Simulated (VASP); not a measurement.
# Cs2KYF6 (Fm-3m) in VASP: single point with r2SCAN

Aim: the single point of Cs2KYF6 with r2SCAN.

All numbers are computed with VASP 6.6.1; they aren't measurements. Logs are shortened: lines on timing, memory, paths and dates and some standing lists are left out, and cuts for length are marked.

## (1) The cell of the first run

It takes space group Fm-3m (No. 225, cubic). Conventional cell: a = 9.570 Å, b = 9.570 Å, c = 9.570 Å, α = 90.00°, β = 90.00°, γ = 90.00°. Within 2.8 Å of F (site symmetry 4mm) lie 1 Y at 2.15 Å and 1 K at 2.63 Å. K (site symmetry m-3m) has 6 F at 2.63 Å within 3.5 Å. Y (site symmetry m-3m) has 6 F at 2.15 Å within 2.8 Å. Within 4.5 Å of Cs (site symmetry -43m) lie 12 F at 3.39 Å and 4 K at 4.14 Å and 4 Y at 4.14 Å.

## (2) Single point, r2SCAN

POSCAR reads:

```
Cs2KYF6
1.0
    0.0000000000      4.7848260000      4.7848260000
    4.7848260000      0.0000000000      4.7848260000
    4.7848260000      4.7848260000      0.0000000000
F K Y Cs
6 1 1 2
Direct
    0.7750000000      0.2250000000      0.2250000000
    0.2250000000      0.7750000000      0.2250000000
    0.2250000000      0.7750000000      0.7750000000
    0.7750000000      0.2250000000      0.7750000000
    0.2250000000      0.2250000000      0.7750000000
    0.7750000000      0.7750000000      0.2250000000
    0.5000000000      0.5000000000      0.5000000000
    0.0000000000      0.0000000000      0.0000000000
    0.2500000000      0.2500000000      0.2500000000
    0.7500000000      0.7500000000      0.7500000000
```

INCAR.step1 reads:

```
PREC = Accurate ; ENCUT = 520
ISMEAR = -1 ; SIGMA = 0.0214
LREAL = F ; LASPH = T
NELM = 60 ; NBANDS = 51
GGA = PE ; ALGO = Normal
EDIFF = 1E-4 ; LWAVE = T
LCHARG = F
```

INCAR.step2 reads:

```
PREC = Accurate ; ENCUT = 520
EDIFF = 1E-7 ; ISMEAR = -1
SIGMA = 0.0214 ; LREAL = F
LASPH = T ; NELM = 60
ALGO = Normal ; ISIF = 2
LWAVE = F ; LCHARG = F
METAGGA = R2SCAN ; LMIXTAU = T
NBANDS = 51 ; ISTART = 1
```

KPOINTS reads:

```
regular mesh
0
Gamma
  5 5 5
```

Potentials or basis: VASP PAW PBE potentials, release 64 (F, K_sv, Y_sv, Cs_sv).

Command:

```console
> cat potpaw_PBE.64/F/POTCAR potpaw_PBE.64/K_sv/POTCAR potpaw_PBE.64/Y_sv/POTCAR potpaw_PBE.64/Cs_sv/POTCAR > POTCAR
> cp INCAR.step1 INCAR
> mpirun -np 1 vasp_std > vasp.out
> cp INCAR.step2 INCAR
> mpirun -np 1 vasp_std > vasp.out
```

OUTCAR:

```text
PREC = Accurate
   ENCUT = 520
   EDIFF = 1E-7
   ISMEAR = -1
   LREAL = F
   LASPH = T
   NELM = 60
   ISIF = 2
   METAGGA = R2SCAN
   ISTART = 1

 ion  position               nearest neighbor table
   1  0.775  0.225  0.225-   8 2.15   7 2.63
   2  0.225  0.775  0.225-   8 2.15   7 2.63
   3  0.225  0.775  0.775-   8 2.15   7 2.63
   4  0.775  0.225  0.775-   8 2.15   7 2.63
   5  0.225  0.225  0.775-   8 2.15   7 2.63
   6  0.775  0.775  0.225-   8 2.15   7 2.63
   7  0.500  0.500  0.500-   1 2.63   2 2.63   3 2.63   4 2.63   5 2.63   6 2.63
   8  0.000  0.000  0.000-   1 2.15   2 2.15   3 2.15   4 2.15   5 2.15   6 2.15
   9  0.250  0.250  0.250-
  10  0.750  0.750  0.750-

  LATTYP: Found a face centered cubic cell.
 ALAT       =     9.5696520000

  Lattice vectors:

 A1 = (   0.0000000000,   4.7848260000,   4.7848260000)
 A2 = (   4.7848260000,   0.0000000000,   4.7848260000)
 A3 = (   4.7848260000,   4.7848260000,   0.0000000000)

Analysis of symmetry for initial positions (statically):
=====================================================================
 Subroutine PRICEL returns:
 Original cell was already a primitive cell.

 Routine SETGRP: Setting up the symmetry group for a
 face centered cubic supercell.

 Subroutine GETGRP returns: Found 48 space group operations
 (whereof 48 operations were pure point group operations)
 out of a pool of 48 trial point group operations.

The static configuration has the point symmetry O_h .

Analysis of symmetry for dynamics (positions and initial velocities):
=====================================================================
 Subroutine PRICEL returns:
 Original cell was already a primitive cell.

 Routine SETGRP: Setting up the symmetry group for a
 face centered cubic supercell.

 Subroutine GETGRP returns: Found 48 space group operations
 (whereof 48 operations were pure point group operations)
 out of a pool of 48 trial point group operations.

The dynamic configuration has the point symmetry O_h .

 Subroutine INISYM returns: Found 48 space group operations
 (whereof 48 operations are pure point group operations),
 and found     1 'primitive' translations

----------------------------------------------------------------------------------------

                                     Primitive cell

  volume of cell :     219.0930

  direct lattice vectors                    reciprocal lattice vectors
     0.000000000  4.784826000  4.784826000    -0.104497008  0.104497008  0.104497008
     4.784826000  0.000000000  4.784826000     0.104497008 -0.104497008  0.104497008
     4.784826000  4.784826000  0.000000000     0.104497008  0.104497008 -0.104497008

  length of vectors
     6.766765823  6.766765823  6.766765823     0.180994127  0.180994127  0.180994127

  position of ions in fractional coordinates (direct lattice)
     0.775000000  0.225000000  0.225000000
     0.225000000  0.775000000  0.225000000
     0.225000000  0.775000000  0.775000000
     0.775000000  0.225000000  0.775000000
     0.225000000  0.225000000  0.775000000
     0.775000000  0.775000000  0.225000000
     0.500000000  0.500000000  0.500000000
     0.000000000  0.000000000  0.000000000
     0.250000000  0.250000000  0.250000000
     0.750000000  0.750000000  0.750000000

  ion indices of the primitive-cell ions
   primitive index   ion index
                 1           1
                 2           2
                 3           3
                 4           4
                 5           5
                 6           6
                 7           7
                 8           8
                 9           9
                10          10

----------------------------------------------------------------------------------------

 KPOINTS: regular mesh

Automatic generation of k-mesh.
 Grid dimensions read from file:
 generate k-points for:    5    5    5

 Generating k-lattice:

  Cartesian coordinates                     Fractional coordinates (reciprocal lattice)
    -0.020899402  0.020899402  0.020899402     0.200000000  0.000000000  0.000000000
     0.020899402 -0.020899402  0.020899402     0.000000000  0.200000000  0.000000000
     0.020899402  0.020899402 -0.020899402     0.000000000  0.000000000  0.200000000

  Length of vectors
     0.036198825  0.036198825  0.036198825

  Shift w.r.t. Gamma in fractional coordinates (k-lattice)
     0.000000000  0.000000000  0.000000000

 Subroutine IBZKPT returns following result:
 ===========================================

 Found     10 irreducible k-points:

 Following reciprocal coordinates:
            Coordinates               Weight
  0.000000  0.000000  0.000000      1.000000
  0.200000  0.000000  0.000000      8.000000
  0.400000  0.000000  0.000000      8.000000
  0.200000  0.200000  0.000000      6.000000
  0.400000  0.200000  0.000000     24.000000
 -0.400000  0.200000  0.000000     24.000000
 -0.200000  0.200000  0.000000     12.000000
  0.400000  0.400000  0.000000      6.000000
 -0.400000  0.400000  0.000000     12.000000
 -0.400000  0.400000  0.200000     24.000000
   k-points           NKPTS =     10   k-points in BZ     NKDIM =     10   number of bands    NBANDS=     51
   number of dos      NEDOS =    301   number of ions     NIONS =     10
   total plane-waves  NPLWV = 125000
   dimension x,y,z NGX =    50 NGY =   50 NGZ =   50
   dimension x,y,z NGXF=   100 NGYF=  100 NGZF=  100
   ions per type =               6   1   1   2
   NGX,Y,Z   is equivalent  to a cutoff of  12.28, 12.28, 12.28 a.u.
   NGXF,Y,Z  is equivalent  to a cutoff of  24.57, 24.57, 24.57 a.u.
 SYSTEM =  unknown system
   PREC   = accura    normal or accurate (medium, high low for compatibility)
   ISTART =      1    job   : 0-new  1-cont  2-samecut
   ICHARG =      0    charge: 1-file 2-atom 10-const
   ISPIN  =      1    spin polarized calculation?
   LNONCOLLINEAR =      F non collinear calculations
   LSORBIT =      F    spin-orbit coupling
   LASPH  =      T    aspherical Exc in radial PAW
   ENCUT  =  520.0 eV  38.22 Ry    6.18 a.u.  12.58 12.58 12.58*2*pi/ulx,y,z
   NELM   =     60;   NELMIN=  2; NELMDL=  0     # of ELM steps
   EDIFF  = 0.1E-06   stopping-criterion for ELM
   LREAL  =      F    real-space projection
   EDIFFG = 0.1E-05   stopping-criterion for IOM
   NSW    =      0    number of steps for IOM
   IBRION =     -1    ionic relax: 0-MD 1-quasi-New 2-CG
   NFREE  =      0    steps in history (QN), initial steepest desc. (CG)
   ISIF   =      2    stress and relaxation
   ISYM   =      2    0-nonsym 1-usesym 2-fastsym
   POTIM  = 0.5000    time-step for ionic-motion
   TEBEG  =    0.0;   TEEND  =   0.0 temperature during run
   PSTRESS=    0.0 pullay stress
   NELECT =      80.0000    total number of electrons
   NUPDOWN=      -1.0000    fix difference up-down
   EMIN   =  10.00;   EMAX   =-10.00  energy-range for DOS
   EFERMI =   0.00;   METHOD = LEGACY
   ISMEAR =    -1;   SIGMA  =   0.02  broadening in eV -4-tet -1-fermi 0-gaus
   EFERMI_NEDOS =   21; number of points for ismear=-14 and -15
   IALGO  =     38    algorithm
   IMIX   =      4    mixing-type and parameters
     AMIX     =   0.40;   BMIX     =  1.00
     AMIX_MAG =   1.60;   BMIX_MAG =  1.00
  volume/ion in A,a.u.               =      21.91       147.85
  Fermi-wavevector in a.u.,A,eV,Ry     =   1.170115  2.211197 18.628688  1.369170
  Thomas-Fermi vector in A             =   2.306578
   LORBIT       =      0    0 simple, 1 ext, 2 COOP (PROOUT), +10 PAW based schemes
   METAGGA = R2SCAN    functional components
   LHFCALC =     F    Hartree Fock is set to
   AEXX    =    0.0000 exact exchange contribution
   IVDW    =     0    specifies the selected vdW correction
   LEPSILON=     F    determine dielectric tensor
   LRPA    =     F    only Hartree local field effects (RPA)
 non-spin polarized calculation
  energy-cutoff  :      520.00
  volume of cell :      219.09
 maximum number of plane-waves:      5961
 NGX is ok and might be reduce to    50
   NGX = 25   NGY = 25   NGZ = 25

 number of electron      80.0000023 magnetization

 Free energy of the ion-electron system (eV)
  ---------------------------------------------------
  ext. energy  EPLUGINS =         0.00000000
  ---------------------------------------------------
  free energy    TOTEN  =      -130.87653282 eV

  energy without entropy =     -130.87653282  energy(sigma->0) =     -130.87653282

 E-fermi :  -2.4955     XC(G=0):  -8.7773

 val. band max:       -3.1450498989   @ k =   0.0000   0.0000   0.0000
 cond. band min:       4.1604781949   @ k =   0.0000   0.0000   0.0000
 fundamental gap:      7.3055280938
 Fermi energy:        -2.4955238755

 k-point     1 :       0.0000    0.0000    0.0000
  band No.  band energies     occupation
      1     -41.7959      2.00000
      2     -29.5191      2.00000
      3     -24.0610      2.00000
      4     -24.0610      2.00000
      5     -24.0610      2.00000
      6     -23.3733      2.00000
[... 43 lines left out ...]
     50       8.1900      0.00000
     51       8.1900      0.00000

 k-point     2 :       0.2000    0.0000    0.0000
  band No.  band energies     occupation
      1     -41.7959      2.00000
      2     -29.5191      2.00000
      3     -24.0606      2.00000
      4     -24.0582      2.00000
      5     -24.0582      2.00000
      6     -23.3699      2.00000
[... 43 lines left out ...]
     50       7.8809      0.00000
     51       7.9773      0.00000

 k-point     3 :       0.4000    0.0000    0.0000
  band No.  band energies     occupation
      1     -41.7959      2.00000
      2     -29.5192      2.00000
      3     -24.0603      2.00000
      4     -24.0537      2.00000
      5     -24.0537      2.00000
      6     -23.3645      2.00000
[... 367 lines left out ...]
     50       7.5625      0.00000
     51       7.8029      0.00000

 k-point    10 :      -0.4000    0.4000    0.2000
  band No.  band energies     occupation
      1     -41.7959      2.00000
      2     -29.5191      2.00000
      3     -24.0641      2.00000
      4     -24.0632      2.00000
      5     -24.0549      2.00000
      6     -23.3579      2.00000
[... 43 lines left out ...]
     50       7.4806      0.00000
     51       7.5695      0.00000

------------------------ aborting loop because EDIFF is reached ----------------------------------------

  FORCE on cell =-STRESS in cart. coord.  units (eV):
  Direction    XX          YY          ZZ          XY          YZ          ZX
  --------------------------------------------------------------------------------------
  -------------------------------------------------------------------------------------
  Total       -0.6863191     -0.6863191     -0.6863191      0.0000000     -0.0000000      0.0000000
  in kB       -5.0188966     -5.0188966     -5.0188966      0.0000000     -0.0000000      0.0000000
  external PRESSURE =      -5.0188966 kB  Pullay stress =       0.0000000 kB

 VOLUME and BASIS-vectors are now :
 -----------------------------------------------------------------------------
  energy-cutoff  :      520.00
  volume of cell :      219.09
      direct lattice vectors                 reciprocal lattice vectors
     0.000000000  4.784826000  4.784826000    -0.104497008  0.104497008  0.104497008
     4.784826000  0.000000000  4.784826000     0.104497008 -0.104497008  0.104497008
     4.784826000  4.784826000  0.000000000     0.104497008  0.104497008 -0.104497008

 POSITION                                       TOTAL-FORCE (eV/Angst)
 -----------------------------------------------------------------------------------
      2.15317      4.78483      4.78483         0.406354     -0.000000     -0.000000
      4.78483      2.15317      4.78483         0.000000      0.406354     -0.000000
      7.41648      4.78483      4.78483        -0.406354     -0.000000     -0.000000
      4.78483      7.41648      4.78483         0.000000     -0.406354     -0.000000
      4.78483      4.78483      2.15317         0.000000     -0.000000      0.406354
      4.78483      4.78483      7.41648         0.000000     -0.000000     -0.406354
      4.78483      4.78483      4.78483         0.000000     -0.000000     -0.000000
      0.00000      0.00000      0.00000         0.000000     -0.000000     -0.000000
      2.39241      2.39241      2.39241         0.000000     -0.000000     -0.000000
      7.17724      7.17724      7.17724         0.000000     -0.000000     -0.000000
 -----------------------------------------------------------------------------------
    total drift:                               -0.000000      0.000000      0.000000

  FREE ENERGIE OF THE ION-ELECTRON SYSTEM (eV)
  ---------------------------------------------------
  free  energy   TOTEN  =      -130.8765328151 eV

  energy  without entropy=     -130.8765328151  energy(sigma->0) =     -130.87653282
```

Run time: 13 min. Hardware: 1 thread of Intel Xeon 6975P-C, shared host; peak memory 0.47 GiB.

What came out:

- Free energy: -130.8765 eV
- Pressure: -0.5 GPa
- Largest force: 0.406 eV/Å
- Band gap on the k mesh: 7.31 eV, direct

Forces on the atoms (eV/Å):
```
F    0.406  0.000  0.000
F    0.000  0.406  0.000
F   -0.406  0.000  0.000
F    0.000 -0.406  0.000
F    0.000  0.000  0.406
F    0.000  0.000 -0.406
K    0.000  0.000  0.000
Y    0.000  0.000  0.000
Cs   0.000  0.000  0.000
Cs   0.000  0.000  0.000
```

Caveat: the PAW data sets were made with another functional, which shifts forces and pressure a little; spin-orbit coupling is left out, which moves the levels of the heavy elements. r2SCAN opens gaps a little over a GGA but as a rule still falls short of measured ones.
